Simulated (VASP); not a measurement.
# SiH4 on the (0 0 1) face of PtSe2

Does SiH4 stick to the (0 0 1) face of PtSe2, and does it stay whole? The molecule starts over a top site, inverted. The start is a cell from a database of measured crystal structures.

Method: PBE with TS; plane waves and PAW (Se, Pt), in the first sound run; inputs show where later runs differ, in VASP 6.6.1.

The database entry behind the starting cell has ideal inner coordinates that were not refined, so it need not match the best structure at ambient conditions.

## Step 1: The starting structure

The cell holds 12 atoms: 8 Se and 4 Pt. Its edges and angles: a = 7.448 Å, b = 7.448 Å, c = 22.517 Å, α = 90.0°, β = 90.0°, γ = 120.0°. It derives from PtSe2. the (0 0 1) slab of PtSe2, cut from the database cell. Vacuum lies along c.

## Step 2: Relaxing the slab

The free atoms relax, while those held by selective dynamics keep their cut positions.

File INCAR:

```
SYSTEM = PtSe2
PREC = Normal
ENCUT = 300
EDIFF = 1E-05
NELM = 120
ISMEAR = 0
SIGMA = 0.05
LREAL = Auto
ALGO = Fast
GGA = PE
IVDW = 20
NBANDS = 56
LASPH = .TRUE.
LORBIT = 11
LWAVE = .FALSE.
LCHARG = .FALSE.
NCORE = 4
IBRION = 2
NSW = 40
ISIF = 2
EDIFFG = -0.03
POTIM = 0.4
MAXMIX = 40
IDIPOL = 3
LDIPOL = .TRUE.
DIPOL = 0.5 0.5 0.411
```

File POSCAR:

```
PtSe2
1.0
    7.4480012092      0.0000000000      0.0000000000
   -3.7240006046      6.4501582546      0.0000000000
    0.0000000000      0.0000000000     22.5172000000
Se Pt
8 4
Selective dynamics
Direct
    0.3333333300      0.1666666700      0.3548398600  F F F
    0.3333333300      0.6666666700      0.3548398600  F F F
    0.8333333300      0.1666666700      0.3548398600  F F F
    0.8333333300      0.6666666700      0.3548398600  F F F
    0.1666666700      0.3333333300      0.4672428200  T T T
    0.1666666700      0.8333333300      0.4672428200  T T T
    0.6666666700      0.3333333300      0.4672428200  T T T
    0.6666666700      0.8333333300      0.4672428200  T T T
    0.0000000000      0.0000000000      0.4110413400  T T T
    0.0000000000      0.5000000000      0.4110413400  T T T
    0.5000000000      0.0000000000      0.4110413400  T T T
    0.5000000000      0.5000000000      0.4110413400  T T T
```

File KPOINTS:

```
Automatic mesh
0
Gamma
3 3 1
0 0 0
```

The projector-augmented-wave data sets are Se and Pt (PBE family, release 64).

Started as:

```sh
$ mpirun -np 4 vasp_std
```

Numbers of over 12 decimals in the logs are rounded to 6 here.

Output:

```text
[banner, memory and clock lines left out]
running    4 mpi-ranks, on    1 nodes
 distrk:  each k-point on    4 cores,    1 groups
 distr:  one band on    4 cores,    1 groups

 POSCAR found type information on POSCAR SePt
 POSCAR found :  2 types and      12 ions
 LDA part: xc-table for (Slater+PW92), standard interpolation
 POSCAR, INCAR and KPOINTS ok, starting setup
 FFT: planning ... GRIDC
 FFT: planning ... GRID_SOFT
 FFT: planning ... GRID
 WAVECAR not read
 entering main loop
       N       E                     dE             d eps       ncg     rms          rms(c)
DAV:   1     0.641387869664E+03    0.64139E+03   -0.22014E+04   336   0.753E+02
DAV:   2     0.363470002046E+02   -0.60504E+03   -0.57560E+03   504   0.187E+02
DAV:   3    -0.578002781649E+02   -0.94147E+02   -0.92999E+02   400   0.838E+01
DAV:   4    -0.604184720203E+02   -0.26182E+01   -0.25832E+01   448   0.156E+01
DAV:   5    -0.604681432149E+02   -0.49671E-01   -0.49592E-01   432   0.206E+00    0.258E+01
RMM:   6    -0.577178192771E+02    0.27503E+01   -0.18671E+01   336   0.144E+01    0.138E+01
RMM:   7    -0.571804791699E+02    0.53734E+00   -0.26174E+00   336   0.619E+00    0.637E+00
RMM:   8    -0.570556229696E+02    0.12486E+00   -0.22500E-01   339   0.196E+00    0.981E-01
RMM:   9    -0.570533629240E+02    0.22600E-02   -0.11428E-01   338   0.113E+00    0.341E-01
RMM:  10    -0.570547664742E+02   -0.14036E-02   -0.15513E-02   362   0.367E-01    0.333E-01
RMM:  11    -0.570548392944E+02   -0.72820E-04   -0.28836E-03   391   0.143E-01    0.367E-01
RMM:  12    -0.570550238140E+02   -0.18452E-03   -0.14449E-03   336   0.130E-01    0.580E-01
RMM:  13    -0.570547905356E+02    0.23328E-03   -0.12940E-03   336   0.105E-01    0.515E-01
RMM:  14    -0.570548078677E+02   -0.17332E-04   -0.32041E-04   344   0.538E-02    0.493E-01
RMM:  15    -0.570548750023E+02   -0.67135E-04   -0.40877E-04   336   0.780E-02    0.361E-01
RMM:  16    -0.570549362753E+02   -0.61273E-04   -0.14409E-04   335   0.420E-02    0.225E-01
RMM:  17    -0.570549599159E+02   -0.23641E-04   -0.74906E-05   316   0.257E-02    0.141E-01
RMM:  18    -0.570549971468E+02   -0.37231E-04   -0.98482E-05   317   0.267E-02    0.104E-01
RMM:  19    -0.570550271948E+02   -0.30048E-04   -0.11428E-04   331   0.305E-02    0.134E-01
RMM:  20    -0.570550515462E+02   -0.24351E-04   -0.45887E-05   293   0.233E-02    0.932E-02
RMM:  21    -0.570550859250E+02   -0.34379E-04   -0.19689E-05   207   0.153E-02    0.394E-02
RMM:  22    -0.570551114131E+02   -0.25488E-04   -0.14893E-05   205   0.111E-02    0.716E-03
RMM:  23    -0.570551272138E+02   -0.15801E-04   -0.29025E-06   192   0.556E-03    0.201E-03
RMM:  24    -0.570551314294E+02   -0.42156E-05   -0.11886E-06   180   0.419E-03
 augmentation electrons   87.843720
 total        electrons   87.843720
 augmentation electrons   1348.94662487915
 total        electrons   1348.94662487915
 augmentation electrons   2.986596
 soft         electrons   84.857117
 total        electrons   87.843714
 translations:           1           1           0
   1 F= -.58577688E+02 E0= -.58577688E+02  d E =-.585777E+02
 curvature:   0.00 expect dE= 0.000E+00 dE for cont linesearch  0.000E+00
 trial: gam= 0.00000 g(F)=  0.587E-01 g(S)=  0.000E+00 ort = 0.000E+00 (trialstep = 0.100E+01)
 search vector abs. value=  0.587E-01
 bond charge predicted
       N       E                     dE             d eps       ncg     rms          rms(c)
DAV:   1    -0.570980206096E+02   -0.42893E-01   -0.19077E+00   352   0.431E+00    0.563E-01
RMM:   2    -0.571066360001E+02   -0.86154E-02   -0.10655E-01   337   0.108E+00    0.224E+00
RMM:   3    -0.571065869702E+02    0.49030E-04   -0.24920E-02   337   0.608E-01    0.149E+00
RMM:   4    -0.571060800918E+02    0.50688E-03   -0.32817E-03   342   0.206E-01    0.640E-01
RMM:   5    -0.571062211062E+02   -0.14101E-03   -0.10419E-02   344   0.359E-01    0.888E-01
RMM:   6    -0.571059971872E+02    0.22392E-03   -0.20162E-03   337   0.176E-01    0.556E-01
RMM:   7    -0.571060272935E+02   -0.30106E-04   -0.68374E-04   336   0.103E-01    0.789E-02
RMM:   8    -0.571059857978E+02    0.41496E-04   -0.23772E-04   328   0.429E-02    0.402E-02
RMM:   9    -0.571059793282E+02    0.64696E-05   -0.66365E-05   292   0.227E-02
 augmentation electrons   87.863809
 total        electrons   87.863809
 augmentation electrons   1668.47017447513
 total        electrons   1668.47017447513
 augmentation electrons   3.015074
 soft         electrons   84.848725
 total        electrons   87.863799
 translations:           1           1           0
   2 F= -.58626752E+02 E0= -.58626752E+02  d E =-.490640E-01
[...]
3 F= -.58653307E+02 E0= -.58653307E+02  d E =-.756186E-01
[...]
4 F= -.58652962E+02 E0= -.58652962E+02  d E =-.752737E-01
[...]
5 F= -.58661854E+02 E0= -.58661854E+02  d E =-.841658E-01
[...]
6 F= -.58694877E+02 E0= -.58694877E+02  d E =-.330230E-01
[...]
7 F= -.58706396E+02 E0= -.58706396E+02  d E =-.445419E-01
 curvature:  -1.80 expect dE=-0.106E-02 dE for cont linesearch -0.679E-03
 ZBRENT: extrapolating
 opt :   2.4196  next Energy=   -58.707312 (dE=-0.455E-01)
 bond charge predicted
       N       E                     dE             d eps       ncg     rms          rms(c)
DAV:   1    -0.571901513736E+02    0.41821E-03   -0.12548E+00   352   0.349E+00    0.206E-01
RMM:   2    -0.571913673111E+02   -0.12159E-02   -0.14774E-02   336   0.555E-01    0.806E-02
RMM:   3    -0.571918267809E+02   -0.45947E-03   -0.32461E-03   346   0.236E-01    0.286E-02
RMM:   4    -0.571919327117E+02   -0.10593E-03   -0.95739E-04   421   0.105E-01    0.397E-02
RMM:   5    -0.571919153107E+02    0.17401E-04   -0.57382E-05   279   0.265E-02    0.291E-02
RMM:   6    -0.571919211476E+02   -0.58369E-05   -0.21049E-05   211   0.160E-02
 augmentation electrons   88.097024
 total        electrons   88.097024
 augmentation electrons   461.253191973961
 total        electrons   461.253191973961
 augmentation electrons   3.276580
 soft         electrons   84.820427
 total        electrons   88.097007
 translations:           1           1           0
   8 F= -.58707464E+02 E0= -.58707464E+02  d E =-.456097E-01
 curvature:  -2.43 expect dE=-0.259E-03 dE for cont linesearch -0.422E-04
 trial: gam= 0.00000 g(F)=  0.106E-03 g(S)=  0.000E+00 ort =-0.113E-02 (trialstep = 0.135E+01)
 search vector abs. value=  0.106E-03
 reached required accuracy - stopping structural energy minimisation
```

It took 93 s on 4 MPI ranks of Intel Xeon Platinum 8259CL at 2.50GHz (Skylake/Cascade Lake), shared host; peak memory 0.71 GiB; 6.1 min of CPU time.

The logs omit lines about the potential files and the build; timing stands in the text.

OUTCAR, selected parts (step 2):

```text
ion  position               nearest neighbor table
   1  0.333  0.167  0.355-   9 2.49  12 2.49  11 2.49
   2  0.333  0.667  0.355-  10 2.49  11 2.49  12 2.49
   3  0.833  0.167  0.355-  11 2.49  10 2.49   9 2.49
   4  0.833  0.667  0.355-  12 2.49   9 2.49  10 2.49
   5  0.167  0.333  0.467-  12 2.49   9 2.49  10 2.49
   6  0.167  0.833  0.467-  11 2.49  10 2.49   9 2.49
   7  0.667  0.333  0.467-  10 2.49  11 2.49  12 2.49
   8  0.667  0.833  0.467-   9 2.49  12 2.49  11 2.49
   9  0.000  0.000  0.411-   1 2.49   8 2.49   4 2.49   5 2.49   3 2.49   6 2.49
  10  0.000  0.500  0.411-   2 2.49   7 2.49   3 2.49   6 2.49   4 2.49   5 2.49
  11  0.500  0.000  0.411-   3 2.49   6 2.49   2 2.49   7 2.49   1 2.49   8 2.49
  12  0.500  0.500  0.411-   4 2.49   5 2.49   1 2.49   8 2.49   2 2.49   7 2.49

  LATTYP: Found a hexagonal cell.
 ALAT       =     7.4480012092
 C/A-ratio  =     3.0232540742

 Subroutine GETGRP returns: Found 12 space group operations
 (whereof  6 operations were pure point group operations)

The static configuration has the point symmetry C_3v.
 The point group associated with its full space group is D_3d.

 Found      3 irreducible k-points:

   k-points           NKPTS =      3   k-points in BZ     NKDIM =      3   number of bands    NBANDS=     56

   dimension x,y,z NGX =    32 NGY =   32 NGZ =   96
   dimension x,y,z NGXF=    64 NGYF=   64 NGZF=  192

   ENCUT  =  300.0 eV  22.05 Ry    4.70 a.u.  10.52 10.52 31.80*2*pi/ulx,y,z

   NELECT =      88.0000    total number of electrons

 k-points in reciprocal lattice and weights: Automatic mesh
   0.00000000  0.00000000  0.00000000       0.111
   0.33333333  0.00000000  0.00000000       0.667
   0.33333333  0.33333333  0.00000000       0.222

 dipolmoment           0.000000      0.000000     -0.000544 electrons x Angstroem

 average (electrostatic) potential at core
       1 -61.2614       2 -61.2614       3 -61.2614       4 -61.2614       5 -61.2634
       6 -61.2634       7 -61.2634       8 -61.2634       9 -77.2998      10 -77.2998
      11 -77.2998      12 -77.2998

 E-fermi :  -2.9101

 k-point     1 :       0.0000    0.0000    0.0000
  band No.  band energies     occupation
    ...
     40      -4.6100      2.00000
     41      -4.4526      2.00000
     42      -3.8162      2.00000
     43      -3.1954      2.00000
     44      -3.1954      2.00000
     45      -0.8026      0.00000
     46      -0.8026      0.00000
     47      -0.8026      0.00000
     48      -0.4972      0.00000
     49      -0.4972      0.00000
    ...

 k-point     2 :       0.3333    0.0000    0.0000
  band No.  band energies     occupation
    ...
     40      -3.8254      2.00000
     41      -3.7735      2.00000
     42      -3.4385      2.00000
     43      -3.3762      2.00000
     44      -3.2650      2.00000
     45      -1.5567      0.00000
     46      -1.4146      0.00000
     47      -1.4146      0.00000
     48      -1.4126      0.00000
     49      -0.9227      0.00000
    ...

 k-point     3 :       0.3333    0.3333    0.0000
  band No.  band energies     occupation
    ...
     40      -3.8878      2.00000
     41      -3.8878      2.00000
     42      -3.2559      2.00000
     43      -3.2559      2.00000
     44      -3.2559      2.00000
     45      -1.4460      0.00000
     46      -1.4460      0.00000
     47      -1.4460      0.00000
     48      -1.4120      0.00000
     49      -1.4091      0.00000
    ...

  Hirshfeld charges:
            ion         q(e)
   ------------------------------
      1     Se      -0.04927108
      2     Se      -0.04927108
      3     Se      -0.04927108
      4     Se      -0.04927108
      5     Se      -0.04933749
      6     Se      -0.04933749
      7     Se      -0.04933749
      8     Se      -0.04933749
      9     Pt       0.09860858
     10     Pt       0.09860858
     11     Pt       0.09860858
     12     Pt       0.09860858

  Number of pair interactions contributing to vdW energy:   37536

  Edisp (eV):   -1.51554

  Total       1.44206     1.44206    -0.43686     0.00000     0.00000    -0.00000
  in kB       2.13585     2.13585    -0.64704     0.00000     0.00000    -0.00000
  external pressure =        1.21 kB  Pullay stress =        0.00 kB

  energy-cutoff  :      300.00
  volume of cell :     1081.74
      direct lattice vectors                 reciprocal lattice vectors
     7.448001209  0.000000000  0.000000000     0.134264210  0.077517478  0.000000000
    -3.724000605  6.450158255  0.000000000     0.000000000  0.155034956  0.000000000
     0.000000000  0.000000000 22.517200000     0.000000000  0.000000000  0.044410495

 POSITION                                       TOTAL-FORCE (eV/Angst)
 -----------------------------------------------------------------------------------
      1.86200      1.07503      7.99000         0.000000      0.000000      0.010633
     -0.00000      4.30011      7.99000        -0.000000     -0.000000      0.010633
      5.58600      1.07503      7.99000         0.000000      0.000000      0.010633
      3.72400      4.30011      7.99000        -0.000000     -0.000000      0.010633
      0.00000      2.15005     10.62808         0.000000     -0.000000      0.012468
     -1.86200      5.37513     10.62808        -0.000000      0.000000      0.012468
      3.72400      2.15005     10.62808         0.000000      0.000000      0.012468
      1.86200      5.37513     10.62808        -0.000000      0.000000      0.012468
      3.72400      6.45016      9.30978        -0.000000      0.000000     -0.023101
      5.58600      3.22508      9.30978        -0.000000      0.000000     -0.023101
      0.00000      6.45016      9.30978        -0.000000      0.000000     -0.023101
      1.86200      3.22508      9.30978        -0.000000      0.000000     -0.023101
 -----------------------------------------------------------------------------------
    total drift:                                0.000004      0.000000     -0.038989

  FREE ENERGIE OF THE ION-ELECTRON SYSTEM (eV)
  ---------------------------------------------------
  free  energy   TOTEN  =       -58.7074637982 eV

  energy  without entropy=      -58.7074637982  energy(sigma->0) =      -58.70746380

 reached required accuracy - stopping structural energy minimisation

 vacuum level on the upper side and lower side of the slab         2.276         2.276

 total charge
# of ion       s       p       d       tot
------------------------------------------
    1        1.477   2.244   0.056   3.777
    2        1.477   2.244   0.056   3.777
    3        1.477   2.244   0.056   3.777
    4        1.477   2.244   0.056   3.777
    5        1.477   2.244   0.056   3.777
    6        1.477   2.244   0.056   3.777
    7        1.477   2.244   0.056   3.777
    8        1.477   2.244   0.056   3.777
    9        0.674   0.692   7.981   9.347
   10        0.674   0.692   7.981   9.347
   11        0.674   0.692   7.981   9.347
   12        0.674   0.692   7.981   9.347
--------------------------------------------------
tot         14.513  20.720  32.371  67.603
```

CONTCAR:

```
PtSe2
   1.00000000000000
     7.4480012092000001    0.0000000000000000    0.0000000000000000
    -3.7240006046000000    6.4501582545999998    0.0000000000000000
     0.0000000000000000    0.0000000000000000   22.5171999999999990
  Se              Pt
     8     4
Selective dynamics
Direct
     0.3333333300000021    0.1666666699999979    0.3548398599999985   F   F   F
     0.3333333300000021    0.6666666699999979    0.3548398599999985   F   F   F
     0.8333333300000021    0.1666666699999979    0.3548398599999985   F   F   F
     0.8333333300000021    0.6666666699999979    0.3548398599999985   F   F   F
     0.1666666699999979    0.3333333300000021    0.4719982327594314   T   T   T
     0.1666666699999979    0.8333333300000021    0.4719982327594314   T   T   T
     0.6666666699999979    0.3333333300000021    0.4719982327594314   T   T   T
     0.6666666699999979    0.8333333300000021    0.4719982327594314   T   T   T
     1.0000000000000000    1.0000000000000000    0.4134518144005105   T   T   T
     1.0000000000000000    0.5000000000000000    0.4134518144005105   T   T   T
     0.5000000000000000    1.0000000000000000    0.4134518144005105   T   T   T
     0.5000000000000000    0.5000000000000000    0.4134518144005105   T   T   T
```

The gap is read on the k-mesh alone, so it is an upper bound where the band edges lie off the mesh. The run keeps the 6 symmetry operations of its start, so it cannot find a distortion of lower symmetry.

Relaxation path:

| step | energy less that of the first step (eV) | largest force (eV/Å) |
| --- | --- | --- |
| 1 | 0.0000 | 0.6159 |
| 2 | -0.0491 | 0.3738 |
| 3 | -0.0756 | 0.3658 |
| 4 | -0.0753 | 0.6875 |
| 5 | -0.0842 | 0.5262 |
| 6 | -0.1172 | 0.2360 |
| 7 | -0.1287 | 0.0617 |
| 8 | -0.1298 | 0.0231 |

The atoms that moved most (Å):

| atom | dx | dy | dz | length |
| --- | --- | --- | --- | --- |
| Se8 | 0.000 | 0.000 | 0.107 | 0.107 |
| Se7 | 0.000 | 0.000 | 0.107 | 0.107 |
| Se6 | 0.000 | 0.000 | 0.107 | 0.107 |
| Se5 | 0.000 | 0.000 | 0.107 | 0.107 |
| Pt12 | 0.000 | 0.000 | 0.054 | 0.054 |
| Pt11 | 0.000 | 0.000 | 0.054 | 0.054 |
| Pt10 | 0.000 | 0.000 | 0.054 | 0.054 |
| Pt9 | 0.000 | 0.000 | 0.054 | 0.054 |

The relaxed structure:

```xyz
12
Lattice="7.4480 0.0000 0.0000 -3.7240 6.4502 0.0000 0.0000 0.0000 22.5172" Properties=species:S:1:pos:R:3
Se    1.8620    1.0750    7.9900
Se    0.0000    4.3001    7.9900
Se    5.5860    1.0750    7.9900
Se    3.7240    4.3001    7.9900
Se    0.0000    2.1501   10.6281
Se   -1.8620    5.3751   10.6281
Se    3.7240    2.1501   10.6281
Se    1.8620    5.3751   10.6281
Pt    0.0000    0.0000    9.3098
Pt   -1.8620    3.2251    9.3098
Pt    3.7240    0.0000    9.3098
Pt    1.8620    3.2251    9.3098
```

Numbers from this step:

```yaml
electronic_cycles: 80
electrons: 88
free_energy_toten: -58.7075 eV
fermi_energy: -2.910 eV
metallic: no
dipole_moment: 0, 0, -5.44e-4 e·Å
gap_on_the_k_mesh: 1.639 eV
least_direct_gap_on_the_k_mesh: 1.708 eV
```

The run ended after 8 ionic steps, 0.130 eV below its first step, once the forces on the free atoms met EDIFFG = -0.03.

(Continued in part 2 of 10.)

[Lines on the potential files, build, host, timing and source positions are cut from VASP's logs without a mark.]

[Logs are printed without paths, hosts, clocks, repeated set-up lines and the standing remarks that a program may print on its own settings, such as how far it seeks lower states.]

[Hosts, paths, dates, database ids (printed as entryN), source tags and the programs' standing remarks are cut or masked in the printed files.]

[Runs that stopped without an error message from VASP are left out.]

[In band tables of VASP the shares of atoms and orbitals are scaled to a sum of 1 inside the atoms' spheres.]
